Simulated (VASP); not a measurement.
# SrSi (Cmcm) in VASP: further runs

The runs below take SrSi through single point, with PBEsol.

Everything below comes from runs of VASP 6.6.1. Logs are shortened: lines on timing, memory, paths and dates and some standing lists are left out, and cuts for length are marked.

## Step 1: The cell of the first run

It takes space group Cmcm (No. 63, orthorhombic). The conventional cell has a = 4.830 Å, b = 11.330 Å, c = 4.040 Å, α = 90.00°, β = 90.00°, γ = 90.00°. Within 4.3 Å of Sr (site symmetry m2m) lie 7 Si at 3.26 to 3.36 Å and 8 Sr at 3.76 to 4.04 Å. Si (site symmetry m2m) has 2 Si at 2.51 Å and 7 Sr at 3.26 to 3.36 Å within 3.4 Å.

## Step 2: Single point, PBEsol

The input, INCAR:

```
SYSTEM = SrSi
  ALGO = Normal
  EDIFF = 1E-6
  ENCUT = 520
  GGA = PS
  ISIF = 2
  ISMEAR = -1
  LASPH = .TRUE.
  LCHARG = .FALSE.
  LREAL = .FALSE.
  LWAVE = .FALSE.
  NBANDS = 22
  NELM = 100
  PREC = Accurate
  SIGMA = 0.15
```

The input, KPOINTS:

```
k-points
0
G
  6 6 6
  0 0 0
```

The input, POSCAR:

```
SrSi
1.0
    2.4150000000     -5.6650000000      0.0000000000
    2.4150000000      5.6650000000      0.0000000000
    0.0000000000      0.0000000000      4.0400000000
Sr Si
2 2
Direct
    0.6400000000      0.3600000000      0.2500000000
    0.3600000000      0.6400000000      0.7500000000
    0.9340000000      0.0660000000      0.2500000000
    0.0660000000      0.9340000000      0.7500000000
```

Potentials or basis: VASP PAW PBE potentials, release 64 (Sr_sv, Si).

Started as:

```
cat potpaw_PBE.64/Sr_sv/POTCAR potpaw_PBE.64/Si/POTCAR > POTCAR
mpirun -np 1 vasp_std > vasp.out
```

OUTCAR:

```text
SYSTEM = SrSi
   EDIFF = 1E-6
   ENCUT = 520
   GGA = PS
   ISIF = 2
   ISMEAR = -1
   LASPH = .TRUE.
   LREAL = .FALSE.
   NELM = 100
   PREC = Accurate

 ion  position               nearest neighbor table
   1  0.640  0.360  0.250-   4 3.26   4 3.26   4 3.26   4 3.26   3 3.33   3 3.36   3 3.36   2 3.76
                             2 3.76   2 4.02   2 4.02   2 4.02   2 4.02
   2  0.360  0.640  0.750-   3 3.26   3 3.26   3 3.26   3 3.26   4 3.33   4 3.36   4 3.36   1 3.76
                             1 3.76   1 4.02   1 4.02   1 4.02   1 4.02
   3  0.934  0.066  0.250-   4 2.51   4 2.51   2 3.26   2 3.26   2 3.26   2 3.26   1 3.33   1 3.36
                             1 3.36
   4  0.066  0.934  0.750-   3 2.51   3 2.51   1 3.26   1 3.26   1 3.26   1 3.26   2 3.33   2 3.36
                             2 3.36

  LATTYP: Found a base centered orthorhombic cell.
 ALAT       =     4.8300000000
 B/A-ratio  =     2.3457556936
 C/A-ratio  =     0.8364389234

  Lattice vectors:

 A1 = (   2.4150000000,  -5.6650000000,   0.0000000000)
 A2 = (   2.4150000000,   5.6650000000,   0.0000000000)
 A3 = (   0.0000000000,   0.0000000000,   4.0400000000)

Analysis of symmetry for initial positions (statically):
=====================================================================
 Subroutine PRICEL returns:
 Original cell was already a primitive cell.

 Routine SETGRP: Setting up the symmetry group for a
 base centered orthorhombic supercell.

 Subroutine GETGRP returns: Found  8 space group operations
 (whereof  4 operations were pure point group operations)
 out of a pool of  8 trial point group operations.

The static configuration has the point symmetry C_2h.
 The point group associated with its full space group is D_2h.

Analysis of symmetry for dynamics (positions and initial velocities):
=====================================================================
 Subroutine PRICEL returns:
 Original cell was already a primitive cell.

 Routine SETGRP: Setting up the symmetry group for a
 base centered orthorhombic supercell.

 Subroutine GETGRP returns: Found  8 space group operations
 (whereof  4 operations were pure point group operations)
 out of a pool of  8 trial point group operations.

The dynamic configuration has the point symmetry C_2h.
 The point group associated with its full space group is D_2h.

 Subroutine INISYM returns: Found  8 space group operations
 (whereof  4 operations are pure point group operations),
 and found     1 'primitive' translations

----------------------------------------------------------------------------------------

                                     Primitive cell

  volume of cell :     110.5423

  direct lattice vectors                    reciprocal lattice vectors
     2.415000000 -5.665000000  0.000000000     0.207039337 -0.088261253  0.000000000
     2.415000000  5.665000000  0.000000000     0.207039337  0.088261253  0.000000000
     0.000000000  0.000000000  4.040000000     0.000000000  0.000000000  0.247524752

  length of vectors
     6.158283040  6.158283040  4.040000000     0.225067403  0.225067403  0.247524752

  position of ions in fractional coordinates (direct lattice)
     0.640000000  0.360000000  0.250000000
     0.360000000  0.640000000  0.750000000
     0.934000000  0.066000000  0.250000000
     0.066000000  0.934000000  0.750000000

  ion indices of the primitive-cell ions
   primitive index   ion index
                 1           1
                 2           2
                 3           3
                 4           4

----------------------------------------------------------------------------------------

 KPOINTS: k-points

Automatic generation of k-mesh.
 Grid dimensions read from file:
 generate k-points for:    6    6    6

 Generating k-lattice:

  Cartesian coordinates                     Fractional coordinates (reciprocal lattice)
     0.034506556 -0.014710209  0.000000000     0.166666667 -0.000000000  0.000000000
     0.034506556  0.014710209  0.000000000    -0.000000000  0.166666667  0.000000000
     0.000000000  0.000000000  0.041254125     0.000000000  0.000000000  0.166666667

  Length of vectors
     0.037511234  0.037511234  0.041254125

  Shift w.r.t. Gamma in fractional coordinates (k-lattice)
     0.000000000  0.000000000  0.000000000

 Subroutine IBZKPT returns following result:
 ===========================================

 Found     52 irreducible k-points:

 Following reciprocal coordinates:
            Coordinates               Weight
  0.000000  0.000000  0.000000      1.000000
  0.166667  0.000000  0.000000      4.000000
  0.333333  0.000000  0.000000      4.000000
  0.500000  0.000000  0.000000      2.000000
  0.166667  0.166667  0.000000      2.000000
  0.333333  0.166667  0.000000      4.000000
[... 16 lines left out ...]
  0.333333  0.333333  0.166667      4.000000
  0.500000  0.333333  0.166667      8.000000
 [... further k-points ...]
   k-points           NKPTS =     52   k-points in BZ     NKDIM =     52   number of bands    NBANDS=     22
   number of dos      NEDOS =    301   number of ions     NIONS =      4
   total plane-waves  NPLWV =  69120
   dimension x,y,z NGX =    48 NGY =   48 NGZ =   30
   dimension x,y,z NGXF=    96 NGYF=   96 NGZF=   60
   ions per type =               2   2
   NGX,Y,Z   is equivalent  to a cutoff of  12.96, 12.96, 12.34 a.u.
   NGXF,Y,Z  is equivalent  to a cutoff of  25.92, 25.92, 24.69 a.u.
 SYSTEM =  SrSi
   PREC   = accura    normal or accurate (medium, high low for compatibility)
   ISTART =      0    job   : 0-new  1-cont  2-samecut
   ICHARG =      2    charge: 1-file 2-atom 10-const
   ISPIN  =      1    spin polarized calculation?
   LNONCOLLINEAR =      F non collinear calculations
   LSORBIT =      F    spin-orbit coupling
   LASPH  =      T    aspherical Exc in radial PAW
   ENCUT  =  520.0 eV  38.22 Ry    6.18 a.u.  11.45 11.45  7.51*2*pi/ulx,y,z
   NELM   =    100;   NELMIN=  2; NELMDL= -5     # of ELM steps
   EDIFF  = 0.1E-05   stopping-criterion for ELM
   LREAL  =      F    real-space projection
   EDIFFG = 0.1E-04   stopping-criterion for IOM
   NSW    =      0    number of steps for IOM
   IBRION =     -1    ionic relax: 0-MD 1-quasi-New 2-CG
   NFREE  =      0    steps in history (QN), initial steepest desc. (CG)
   ISIF   =      2    stress and relaxation
   ISYM   =      2    0-nonsym 1-usesym 2-fastsym
   POTIM  = 0.5000    time-step for ionic-motion
   TEBEG  =    0.0;   TEEND  =   0.0 temperature during run
   PSTRESS=    0.0 pullay stress
   NELECT =      28.0000    total number of electrons
   NUPDOWN=      -1.0000    fix difference up-down
   EMIN   =  10.00;   EMAX   =-10.00  energy-range for DOS
   EFERMI =   0.00;   METHOD = LEGACY
   ISMEAR =    -1;   SIGMA  =   0.15  broadening in eV -4-tet -1-fermi 0-gaus
   EFERMI_NEDOS =   21; number of points for ismear=-14 and -15
   IALGO  =     38    algorithm
   IMIX   =      4    mixing-type and parameters
     AMIX     =   0.40;   BMIX     =  1.00
     AMIX_MAG =   1.60;   BMIX_MAG =  1.00
  volume/ion in A,a.u.               =      27.64       186.49
  Fermi-wavevector in a.u.,A,eV,Ry     =   1.035821  1.957418 14.598032  1.072925
  Thomas-Fermi vector in A             =   2.170182
   LORBIT       =      0    0 simple, 1 ext, 2 COOP (PROOUT), +10 PAW based schemes
   GGA     = PS    functional components
   LHFCALC =     F    Hartree Fock is set to
   AEXX    =    0.0000 exact exchange contribution
   IVDW    =     0    specifies the selected vdW correction
   LEPSILON=     F    determine dielectric tensor
   LRPA    =     F    only Hartree local field effects (RPA)
 non-spin polarized calculation
  energy-cutoff  :      520.00
  volume of cell :      110.54
 maximum number of plane-waves:      2997
 NGX is ok and might be reduce to    48
   NGX = 23   NGY = 23   NGZ = 15

 number of electron      28.0000000 magnetization

 Free energy of the ion-electron system (eV)
  ---------------------------------------------------
  ext. energy  EPLUGINS =         0.00000000
  ---------------------------------------------------
  free energy    TOTEN  =       -17.27019711 eV

  energy without entropy =      -17.15044777  energy(sigma->0) =      -17.21032244

 E-fermi :   4.0176     XC(G=0):  -9.1880

 val. band max:        4.0159583480   @ k =   0.0000   0.0000   0.5000
 cond. band min:       4.0892313615   @ k =   0.5000   0.3333   0.1667
 fundamental gap:      0.0732730136
 Fermi energy:         4.0176104768

 k-point     1 :       0.0000    0.0000    0.0000
  band No.  band energies     occupation
      1     -31.3526      2.00000
      2     -31.3027      2.00000
      3     -13.6551      2.00000
      4     -13.4514      2.00000
      5     -13.3846      2.00000
      6     -13.3764      2.00000
[... 14 lines left out ...]
     21       7.9962      0.00000
     22       8.0625      0.00000

 k-point     2 :       0.1667    0.0000    0.0000
  band No.  band energies     occupation
      1     -31.3499      2.00000
      2     -31.3048      2.00000
      3     -13.6462      2.00000
      4     -13.4761      2.00000
      5     -13.3978      2.00000
      6     -13.3678      2.00000
[... 14 lines left out ...]
     21       7.9593      0.00000
     22       8.5449      0.00000

 k-point     3 :       0.3333    0.0000    0.0000
  band No.  band energies     occupation
      1     -31.3436      2.00000
      2     -31.3099      2.00000
      3     -13.6338      2.00000
      4     -13.5334      2.00000
      5     -13.4026      2.00000
      6     -13.3477      2.00000
[... 14 lines left out ...]
     21       7.9730      0.00000
     22       8.3392      0.00000

 k-point     4 :       0.5000    0.0000    0.0000
  band No.  band energies     occupation
      1     -31.3395      2.00000
      2     -31.3134      2.00000
      3     -13.6295      2.00000
      4     -13.5655      2.00000
      5     -13.3934      2.00000
      6     -13.3347      2.00000
[... 14 lines left out ...]
     21       7.6580      0.00000
     22       7.8755      0.00000

 k-point     5 :       0.1667    0.1667    0.0000
  band No.  band energies     occupation
      1     -31.3457      2.00000
      2     -31.3078      2.00000
      3     -13.6483      2.00000
      4     -13.4911      2.00000
      5     -13.4445      2.00000
      6     -13.3543      2.00000
[... 14 lines left out ...]
     21       7.8053      0.00000
     22       8.8917      0.00000

 k-point     6 :       0.3333    0.1667    0.0000
  band No.  band energies     occupation
      1     -31.3395      2.00000
      2     -31.3134      2.00000
      3     -13.6501      2.00000
      4     -13.5172      2.00000
      5     -13.4324      2.00000
      6     -13.3347      2.00000
[... 14 lines left out ...]
     21       7.9222      0.00000
     22       8.3941      0.00000

 k-point     7 :       0.5000    0.1667    0.0000
  band No.  band energies     occupation
      1     -31.3381      2.00000
      2     -31.3154      2.00000
      3     -13.6293      2.00000
      4     -13.5297      2.00000
      5     -13.3947      2.00000
      6     -13.3308      2.00000
[... 324 lines left out ...]
      6     -13.3690      2.00000
[... 14 lines left out ...]
     21       7.9205      0.00000
     22       8.8025      0.00000

 k-point    21 :      -0.3333    0.1667    0.1667
  band No.  band energies     occupation
      1     -31.3390      2.00000
      2     -31.3102      2.00000
      3     -13.6055      2.00000
      4     -13.4979      2.00000
      5     -13.3956      2.00000
      6     -13.3809      2.00000
[... 14 lines left out ...]
     21       7.9132      0.00000
     22       8.1967      0.00000

 k-point    22 :      -0.1667    0.1667    0.1667
  band No.  band energies     occupation
      1     -31.3436      2.00000
      2     -31.3061      2.00000
      3     -13.6173      2.00000
      4     -13.4577      2.00000
      5     -13.4053      2.00000
      6     -13.3640      2.00000
[... 14 lines left out ...]
     21       8.4540      0.00000
     22       8.5374      0.00000

 k-point    23 :       0.3333    0.3333    0.1667
  band No.  band energies     occupation
      1     -31.3302      2.00000
      2     -31.3178      2.00000
      3     -13.6156      2.00000
      4     -13.4925      2.00000
      5     -13.4787      2.00000
      6     -13.3492      2.00000
[... 14 lines left out ...]
     21       8.1594      0.00000
     22       8.5597      0.00000

 k-point    24 :       0.5000    0.3333    0.1667
  band No.  band energies     occupation
      1     -31.3304      2.00000
      2     -31.3188      2.00000
      3     -13.5896      2.00000
      4     -13.4994      2.00000
      5     -13.4536      2.00000
      6     -13.3444      2.00000
[... 14 lines left out ...]
     21       7.8661      0.00000
     22       8.5338      0.00000

 [... further k-points ...]

------------------------ aborting loop because EDIFF is reached ----------------------------------------

  FORCE on cell =-STRESS in cart. coord.  units (eV):
  Direction    XX          YY          ZZ          XY          YZ          ZX
  --------------------------------------------------------------------------------------
  -------------------------------------------------------------------------------------
  Total       -1.2499231     -0.9049504     -0.9633428      0.0000000      0.0000000      0.0000000
  in kB      -18.1161313    -13.1161678    -13.9624955      0.0000000      0.0000000      0.0000000
  external PRESSURE =     -15.0649315 kB  Pullay stress =       0.0000000 kB

 VOLUME and BASIS-vectors are now :
 -----------------------------------------------------------------------------
  energy-cutoff  :      520.00
  volume of cell :      110.54
      direct lattice vectors                 reciprocal lattice vectors
     2.415000000 -5.665000000  0.000000000     0.207039337 -0.088261253  0.000000000
     2.415000000  5.665000000  0.000000000     0.207039337  0.088261253  0.000000000
     0.000000000  0.000000000  4.040000000     0.000000000  0.000000000  0.247524752

 POSITION                                       TOTAL-FORCE (eV/Angst)
 -----------------------------------------------------------------------------------
      2.41500     -1.58620      1.01000         0.000000      0.059994      0.000000
      2.41500      1.58620      3.03000         0.000000     -0.059994     -0.000000
      2.41500     -4.91722      1.01000         0.000000     -0.297340     -0.000000
      2.41500      4.91722      3.03000         0.000000      0.297340     -0.000000
 -----------------------------------------------------------------------------------
    total drift:                                0.000000      0.000000     -0.000000

  FREE ENERGIE OF THE ION-ELECTRON SYSTEM (eV)
  ---------------------------------------------------
  free  energy   TOTEN  =       -17.2701971140 eV

  energy  without entropy=      -17.1504477739  energy(sigma->0) =      -17.21032244
```

It took 92 s on 1 thread of Intel Xeon 8259CL, shared host; peak memory 0.27 GiB.

Results:

| Property | Result |
| --- | --- |
| Free energy | -17.2702 eV |
| Pressure | -1.5 GPa |
| Largest force | 0.297 eV/Å |
| Band gap on the k mesh | zero (bands 14 and 15 overlap by 0.65 eV) |

Forces on the atoms (eV/Å):
```
Sr   0.000  0.060  0.000
Sr   0.000 -0.060  0.000
Si   0.000 -0.297  0.000
Si   0.000  0.297  0.000
```

Stress tensor (GPa, compression positive):
```
-1.81  0.00  0.00
 0.00 -1.31  0.00
 0.00  0.00 -1.40
```

Caveat: the PAW data sets were made with another functional, which shifts forces and pressure a little.

(Part 1 of 2 ends here.)

The gap in the log of VASP goes by the Fermi energy; the results here count the filled bands.